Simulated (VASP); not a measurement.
# MgCu₂: convergence, self-consistent run

MgCu₂, P1 (no. 1), 24 atoms in the cell. R2SCAN; PAW potentials Cu, Mg (PBE set). VASP 6.6.1.

Wanted: energy within 2 meV/atom; forces within 0.01 eV/Å.

What the run is for: forces in a large cell; Accuracy asked: standard; Cell repeated: 2 × 2 × 1.

POSCAR:
```
MgCu2
1.0
    0.0000000000      7.0210000000      7.0210000000
    7.0210000000      0.0000000000      7.0210000000
    3.5105000000      3.5105000000      0.0000000000
Cu Mg
16 8
Direct
    0.0637250000      0.3151740000      0.1215520000
    0.0621740000      0.8164070000      0.1294070000
    0.5567750000      0.3151240000      0.1262270000
    0.5644820000      0.8118420000      0.1242510000
    0.0669180000      0.0597050000      0.6182850000
    0.0646140000      0.5635660000      0.6207960000
    0.5683290000      0.0589720000      0.6303430000
    0.5597600000      0.5668680000      0.6166840000
    0.3143750000      0.0584290000      0.1274540000
    0.3160380000      0.5621340000      0.1261930000
    0.8066620000      0.0647800000      0.1194810000
    0.8105610000      0.5596680000      0.1278470000
    0.0628630000      0.0654960000      0.1274420000
    0.0606760000      0.5649410000      0.1284210000
    0.5668080000      0.0631360000      0.1321620000
    0.5620370000      0.5642680000      0.1152820000
    0.3724330000      0.3761910000      0.7530120000
    0.3718390000      0.8721740000      0.7543280000
    0.8774580000      0.3799120000      0.7344220000
    0.8762870000      0.8781590000      0.7527440000
    0.2468970000      0.2503820000      0.5052710000
    0.2463420000      0.7496050000      0.4951850000
    0.7490290000      0.2556900000      0.5012230000
    0.7568910000      0.7538520000      0.4877990000
```

The series start from Plane-wave cutoff (eV): 340; Projection operators (LREAL): False; Parallel layout: defaults; Program: vasp_std; Electronic algorithm: ALGO=Normal; Data layout and linear algebra: defaults; Electronic threshold (eV): 1e-5. Each series keeps the choices made before it, and each single choice may use up half of a tolerance.

## Plane-wave cutoff (eV)

| Plane-wave cutoff (eV) | Energy less reference (meV/atom) | Forces, largest deviation (eV/Å) | SCF iterations |
|---|---|---|---|
| 270 | 37.2 | 0.035 | 24 |
| 300 | 7.0 | 0.031 | 24 |
| 340 | -0.3 | 0.018 | 24 |
| 380 | 1.4 | 0.023 | 24 |
| 470 | 1.1 | 0.011 | 24 |
| 590 (reference) | 0.0 | 0.000 | 24 |

Chosen: 590; the next looser run is off by more than half of the tolerance, so convergence isn't shown beyond this value.

## Projection operators (LREAL)

| Projection operators (LREAL) | Energy less reference (meV/atom) | Forces, largest deviation (eV/Å) | SCF iterations |
|---|---|---|---|
| False | 0.0 | 0.000 | 24 |
| Auto, ROPT -0.0001 | -0.3 | 0.001 | 24 |
| Auto, ROPT -0.00025 | -0.2 | 0.001 | 24 |
| Auto, ROPT -0.0005 | -0.2 | 0.004 | 24 |
| Auto, ROPT -0.001 | 0.1 | 0.005 | 24 |
| Auto, ROPT -0.002 | 0.4 | 0.017 | 24 |

Chosen: False.

## Parallel layout

| Parallel layout | Energy less reference (meV/atom) | Forces, largest deviation (eV/Å) | SCF iterations |
|---|---|---|---|
| defaults | 0.0 | 0.000 | 24 |
| NCORE=2 | 0.0 | 0.000 | 24 |
| NCORE=4 | 0.0 | 0.000 | 24 |
| NCORE=8 | 0.0 | 0.000 | 24 |
| NPAR=2 | 0.0 | 0.000 | 24 |

Chosen: NCORE=4; it ran faster than the first row here, though the host's load varied.

## Program

| Program | Energy less reference (meV/atom) | Forces, largest deviation (eV/Å) | SCF iterations | Time (s) |
|---|---|---|---|---|
| vasp_std | 0.0 | 0.000 | 24 | 63 |
| vasp_gam | 0.0 | 0.000 | 24 | 57 |

Chosen: vasp_std.

## Electronic algorithm

| Electronic algorithm | Energy less reference (meV/atom) | Forces, largest deviation (eV/Å) | SCF iterations |
|---|---|---|---|
| ALGO=Normal | 0.0 | 0.000 | 24 |
| ALGO=Fast | 0.0 | 0.002 | 21 |
| ALGO=VeryFast | 0.0 | 0.001 | 29 |
| ALGO=All ISEARCH=1 | 0.0 | 0.005 | 47 |

Chosen: ALGO=Normal.

## Data layout and linear algebra

| Data layout and linear algebra | Energy less reference (meV/atom) | Forces, largest deviation (eV/Å) | SCF iterations | Time (s) |
|---|---|---|---|---|
| defaults | 0.0 | 0.000 | 24 | 63 |
| LPLANE=False | 0.0 | 0.000 | 24 | 103 |
| LSCALAPACK=False | 0.0 | 0.000 | 24 | 68 |
| LSCALU=True | 0.0 | 0.000 | 24 | 68 |

Chosen: defaults.

## All choices together

| Input | Energy less reference (meV/atom) | Forces, largest deviation (eV/Å) |
|---|---|---|
| the program's defaults (naive) | 9.2 | 0.122 |
| chosen settings | 0.0 | 0.000 |
| reference settings throughout | 0.0 | 0.000 |

The chosen settings stay within the tolerance of the reference run, but the reference itself isn't shown to be converged in: Plane-wave cutoff (eV), Electronic threshold (eV).

## The input

INCAR:
```
SYSTEM = MgCu2
METAGGA = R2SCAN
ISMEAR = 1
SIGMA = 0.1
LWAVE = .False.
LCHARG = .False.
ISIF = 2
ISYM = 0
PREC = Accurate
LASPH = .True.
LREAL = .False.
ALGO = Normal
EDIFF = 1E-5
NELM = 120
GGA_COMPAT = .False.
ENCUT = 590
LMIXTAU = .True.
NCORE = 4
```

KPOINTS:
```
k-points
0
Gamma
  1 1 1
```

Commands:
```
cat potpaw_PBE.64/Cu/POTCAR potpaw_PBE.64/Mg/POTCAR > POTCAR
mpirun -np 8 vasp_std > vasp.out
```

Limits: Only the k mesh 1 × 1 × 1 was run, so its error is untested.

The chosen input took VASP 6.6.1 63 s on 8 cores (AMD EPYC 7R13 (Zen 3)), a shared host.

## An input that fails: Gamma-only program on a mesh of k points

VASP's message: You are using the Gamma-point-only version with more than one k-point or some other non-Gamma k-point.

k mesh: 1 × 1 × 1 becomes 2 × 2 × 2.

Changes against the starting input:
```
- NELM = 120
+ NELM = 95
- vasp_std
+ vasp_gam
(KPOINTS)
-k-points
+Automatic mesh
-  1 1 1
+  2 2 2
+  0 0 0
```
